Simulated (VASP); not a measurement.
# CaO (Lime) (Fm-3m) in VASP: phonons with PBE+D3(BJ)

Aim: the phonons of CaO (Lime) with PBE+D3(BJ).

Everything below comes from runs of VASP 6.6.1. Logs are shortened: lines on timing, memory, paths and dates and some standing lists are left out, and cuts for length are marked.

### Step 1. The crystal as given

Symmetry: Fm-3m, No. 225, cubic system. Conventional cell: a = 4.783 Å, b = 4.783 Å, c = 4.783 Å, α = 90.00°, β = 90.00°, γ = 90.00°. Around Ca (site symmetry m-3m) lie 6 O at 2.39 Å. O (site symmetry m-3m) is surrounded by 6 Ca at 2.39 Å.

### Step 2. Phonons, PBE+D3(BJ)

Input file INCAR:

```
PREC = Accurate
ENCUT = 520
EDIFF = 1E-8
ISMEAR = 0
SIGMA = 0.01
LREAL = F
LASPH = T
NELM = 80
ALGO = Normal
ISIF = 2
LWAVE = F
LCHARG = T
GGA = PE
IVDW = 12
NBANDS = 15
IBRION = 6
NFREE = 2
POTIM = 0.015
NSW = 1
```

Input file KPOINTS:

```
regular mesh
0
Gamma
  8 8 8
```

Input file POSCAR:

```
CaO
1.0
    0.0000000000      2.3917118831      2.3917118831
    2.3917118831      0.0000000000      2.3917118831
    2.3917118831      2.3917118831      0.0000000000
Ca O
1 1
Direct
    0.0000000000      0.0000000000      0.0000000000
    0.5000000000      0.5000000000      0.5000000000
```

Potentials or basis: VASP PAW PBE potentials, release 64 (Ca_sv, O).

Launch:

```console
$ cat potpaw_PBE.64/Ca_sv/POTCAR potpaw_PBE.64/O/POTCAR > POTCAR
$ mpirun -np 1 vasp_std > vasp.out
```

OUTCAR:

```text
PREC = Accurate
   ENCUT = 520
   EDIFF = 1E-8
   ISMEAR = 0
   LREAL = F
   LASPH = T
   NELM = 80
   ISIF = 2
   GGA = PE
   IVDW = 12
   IBRION = 6
   NFREE = 2
   POTIM = 0.015
   NSW = 1
 IVDW          = 12

 ion  position               nearest neighbor table
   1  0.000  0.000  0.000-   2 2.39   2 2.39   2 2.39   2 2.39   2 2.39   2 2.39
   2  0.500  0.500  0.500-   1 2.39   1 2.39   1 2.39   1 2.39   1 2.39   1 2.39

  LATTYP: Found a face centered cubic cell.
 ALAT       =     4.7834237662

  Lattice vectors:

 A1 = (   0.0000000000,   2.3917118831,   2.3917118831)
 A2 = (   2.3917118831,   0.0000000000,   2.3917118831)
 A3 = (   2.3917118831,   2.3917118831,   0.0000000000)

Analysis of symmetry for initial positions (statically):
=====================================================================
 Subroutine PRICEL returns:
 Original cell was already a primitive cell.

 Routine SETGRP: Setting up the symmetry group for a
 face centered cubic supercell.

 Subroutine GETGRP returns: Found 48 space group operations
 (whereof 48 operations were pure point group operations)
 out of a pool of 48 trial point group operations.

The static configuration has the point symmetry O_h .

Analysis of symmetry for dynamics (positions and initial velocities):
=====================================================================
 Subroutine PRICEL returns:
 Original cell was already a primitive cell.

 Routine SETGRP: Setting up the symmetry group for a
 face centered cubic supercell.

 Subroutine GETGRP returns: Found 48 space group operations
 (whereof 48 operations were pure point group operations)
 out of a pool of 48 trial point group operations.

The dynamic configuration has the point symmetry O_h .

 Subroutine INISYM returns: Found 48 space group operations
 (whereof 48 operations are pure point group operations),
 and found     1 'primitive' translations

----------------------------------------------------------------------------------------

                                     Primitive cell

  volume of cell :      27.3626

  direct lattice vectors                    reciprocal lattice vectors
     0.000000000  2.391711883  2.391711883    -0.209055281  0.209055281  0.209055281
     2.391711883  0.000000000  2.391711883     0.209055281 -0.209055281  0.209055281
     2.391711883  2.391711883  0.000000000     0.209055281  0.209055281 -0.209055281

  length of vectors
     3.382391382  3.382391382  3.382391382     0.362094368  0.362094368  0.362094368

  position of ions in fractional coordinates (direct lattice)
     0.000000000  0.000000000  0.000000000
     0.500000000  0.500000000  0.500000000

  ion indices of the primitive-cell ions
   primitive index   ion index
                 1           1
                 2           2

----------------------------------------------------------------------------------------

 KPOINTS: regular mesh

Automatic generation of k-mesh.
 Grid dimensions read from file:
 generate k-points for:    8    8    8

 Generating k-lattice:

  Cartesian coordinates                     Fractional coordinates (reciprocal lattice)
    -0.026131910  0.026131910  0.026131910     0.125000000  0.000000000  0.000000000
     0.026131910 -0.026131910  0.026131910     0.000000000  0.125000000  0.000000000
     0.026131910  0.026131910 -0.026131910     0.000000000  0.000000000  0.125000000

  Length of vectors
     0.045261796  0.045261796  0.045261796

  Shift w.r.t. Gamma in fractional coordinates (k-lattice)
     0.000000000  0.000000000  0.000000000

 Subroutine IBZKPT returns following result:
 ===========================================

 Found     29 irreducible k-points:

 Following reciprocal coordinates:
            Coordinates               Weight
  0.000000  0.000000  0.000000      1.000000
[... 33 lines left out ...]
   PREC   = accura    normal or accurate (medium, high low for compatibility)
   ISTART =      0    job   : 0-new  1-cont  2-samecut
   ICHARG =      2    charge: 1-file 2-atom 10-const
   ISPIN  =      1    spin polarized calculation?
   LNONCOLLINEAR =      F non collinear calculations
   LSORBIT =      F    spin-orbit coupling
   LASPH  =      T    aspherical Exc in radial PAW
   ENCUT  =  520.0 eV  38.22 Ry    6.18 a.u.   6.29  6.29  6.29*2*pi/ulx,y,z
   NELM   =     80;   NELMIN=  2; NELMDL= -5     # of ELM steps
   EDIFF  = 0.1E-07   stopping-criterion for ELM
   LREAL  =      F    real-space projection
   EDIFFG = 0.1E-06   stopping-criterion for IOM
   NSW    =     61    number of steps for IOM
   IBRION =      6    ionic relax: 0-MD 1-quasi-New 2-CG
   NFREE  =      2    steps in history (QN), initial steepest desc. (CG)
   ISIF   =      2    stress and relaxation
   ISYM   =      2    0-nonsym 1-usesym 2-fastsym
   POTIM  = 0.0150    time-step for ionic-motion
   TEBEG  =    0.0;   TEEND  =   0.0 temperature during run
   PSTRESS=    0.0 pullay stress
   NELECT =      16.0000    total number of electrons
   NUPDOWN=      -1.0000    fix difference up-down
   EMIN   =  10.00;   EMAX   =-10.00  energy-range for DOS
   EFERMI =   0.00;   METHOD = LEGACY
   ISMEAR =     0;   SIGMA  =   0.01  broadening in eV -4-tet -1-fermi 0-gaus
   EFERMI_NEDOS =   21; number of points for ismear=-14 and -15
   IALGO  =     38    algorithm
   IMIX   =      4    mixing-type and parameters
     AMIX     =   0.40;   BMIX     =  1.00
     AMIX_MAG =   1.60;   BMIX_MAG =  1.00
  volume/ion in A,a.u.               =      13.68        92.33
  Fermi-wavevector in a.u.,A,eV,Ry     =   1.368976  2.586990 25.498630  1.874096
  Thomas-Fermi vector in A             =   2.494893
   LORBIT       =      0    0 simple, 1 ext, 2 COOP (PROOUT), +10 PAW based schemes
   GGA     = PE    functional components
   LHFCALC =     F    Hartree Fock is set to
   AEXX    =    0.0000 exact exchange contribution
   IVDW    =    12    specifies the selected vdW correction
   LEPSILON=     F    determine dielectric tensor
   LRPA    =     F    only Hartree local field effects (RPA)
 finite differences with symmetry
 non-spin polarized calculation
 Gauss-broadening in eV      SIGMA  =   0.01
  energy-cutoff  :      520.00
  volume of cell :       27.36
 maximum number of plane-waves:       754
 NGX is ok and might be reduce to    28
   NGX = 13   NGY = 13   NGZ = 13

--------------------------------------- Ionic step        1  -------------------------------------------

 number of electron      15.9999997 magnetization

 Free energy of the ion-electron system (eV)
  ---------------------------------------------------
  ext. energy  EPLUGINS =         0.00000000
  ---------------------------------------------------
  free energy    TOTEN  =       -12.79307643 eV

  energy without entropy =      -12.79307643  energy(sigma->0) =      -12.79307643

------------------------ aborting loop because EDIFF is reached ----------------------------------------

 Edisp (eV)   -0.55249

 E8    (eV) :    -0.2479
[... 151 lines left out ...]
--------------------------------------- Ionic step        5  -------------------------------------------

 number of electron      15.9999998 magnetization

 Free energy of the ion-electron system (eV)
  ---------------------------------------------------
  ext. energy  EPLUGINS =         0.00000000
  ---------------------------------------------------
  free energy    TOTEN  =       -12.79269902 eV

  energy without entropy =      -12.79269902  energy(sigma->0) =      -12.79269902

 E-fermi :   2.5657     XC(G=0): -10.5457

 val. band max:        2.4310322320   @ k =   0.0000   0.0000   0.0000
 cond. band min:       6.0630541839   @ k =   0.0000   0.5000   0.5000
 fundamental gap:      3.6320219519
 Fermi energy:         2.5657317275

 k-point     1 :       0.0000    0.0000    0.0000
  band No.  band energies     occupation
      1     -35.1459      2.00000
      2     -15.8993      2.00000
      3     -15.8991      2.00000
      4     -15.8991      2.00000
      5     -13.1284      2.00000
      6       2.4310      2.00000
      7       2.4310      2.00000
      8       2.4310      2.00000
      9       7.2626      0.00000
     10       8.6929      0.00000
     11       8.6939      0.00000
     12       8.6939      0.00000
     13      10.2219      0.00000
     14      10.2235      0.00000
[... 401 lines left out ...]
      2     -16.8400      2.00000
      3     -16.1499      2.00000
      4     -16.0306      2.00000
      5     -12.1672      2.00000
      6       0.3586      2.00000
      7       1.2895      2.00000
      8       1.3557      2.00000
      9       9.2355      0.00000
     10       9.3194      0.00000
     11      11.2726      0.00000
     12      11.4808      0.00000
     13      12.7552      0.00000
     14      14.4925      0.00000
     15      16.4551      0.00000

 [... further k-points ...]

------------------------ aborting loop because EDIFF is reached ----------------------------------------

 Edisp (eV)   -0.55249

 E8    (eV) :    -0.2479
[... 25 lines left out ...]
  FREE ENERGIE OF THE ION-ELECTRON SYSTEM (eV)
  ---------------------------------------------------
  free  energy   TOTEN  =       -13.3451869607 eV

  energy  without entropy=      -13.3451869607  energy(sigma->0) =      -13.34518696

 INTERNAL STRAIN TENSORS FROM DISPLACED ATOMS
 ============================================

 INTERNAL STRAIN TENSOR FOR ION    1 for displacements in x,y,z  (eV/Angst):
          X           Y           Z          XY          YZ          ZX
  --------------------------------------------------------------------------------
  x     0.00000     0.00000     0.00000     0.00000     0.00000     0.00000
  y     0.00000     0.00000     0.00000     0.00000     0.00000     0.00000
  z     0.00000     0.00000     0.00000     0.00000     0.00000     0.00000

 INTERNAL STRAIN TENSOR FOR ION    2 for displacements in x,y,z  (eV/Angst):
          X           Y           Z          XY          YZ          ZX
  --------------------------------------------------------------------------------
  x     0.00000     0.00000     0.00000     0.00000     0.00000     0.00000
  y     0.00000     0.00000     0.00000     0.00000     0.00000     0.00000
  z     0.00000     0.00000     0.00000     0.00000     0.00000     0.00000

 Eigenvectors and eigenvalues of the dynamical matrix
 ----------------------------------------------------

   1 f  =    8.480469 THz    53.284357 2PiTHz  282.877988 cm-1    35.072385 meV
             X         Y         Z           dx          dy          dz
      0.000000  0.000000  0.000000    -0.534415    0.000000    0.000000
      2.391712  2.391712  2.391712     0.845222    0.000000    0.000000
[... 21 lines left out ...]
   6 f/i=    0.002656 THz     0.016688 2PiTHz    0.088596 cm-1     0.010984 meV
             X         Y         Z           dx          dy          dz
      0.000000  0.000000  0.000000    -0.845222    0.000000    0.000000
      2.391712  2.391712  2.391712    -0.534415    0.000000    0.000000

 ELASTIC MODULI CONTR FROM IONIC RELAXATION (kBar)
 Direction    XX          YY          ZZ          XY          YZ          ZX
 --------------------------------------------------------------------------------
 XX           0.0000      0.0000      0.0000      0.0000      0.0000      0.0000
 YY           0.0000      0.0000      0.0000      0.0000      0.0000      0.0000
 ZZ           0.0000      0.0000      0.0000      0.0000      0.0000      0.0000
 XY           0.0000      0.0000      0.0000      0.0000      0.0000      0.0000
 YZ           0.0000      0.0000      0.0000      0.0000      0.0000      0.0000
 ZX           0.0000      0.0000      0.0000      0.0000      0.0000      0.0000
 --------------------------------------------------------------------------------
```

Wall time 42 s (1 thread of Intel Xeon 6975P-C (Granite Rapids), shared host); peak memory 0.2 GiB.

What came out:

| Item | Value |
| --- | --- |
| Highest phonon frequency at Γ, LO-TO splitting left out | 283 cm⁻¹ |
| Dispersion energy per atom | -0.276 eV |

Phonon frequencies in cm⁻¹ (negative: imaginary):
```
              q point        frequencies
(0.000, 0.000, 0.000)  0 0 0 283 283 283
```
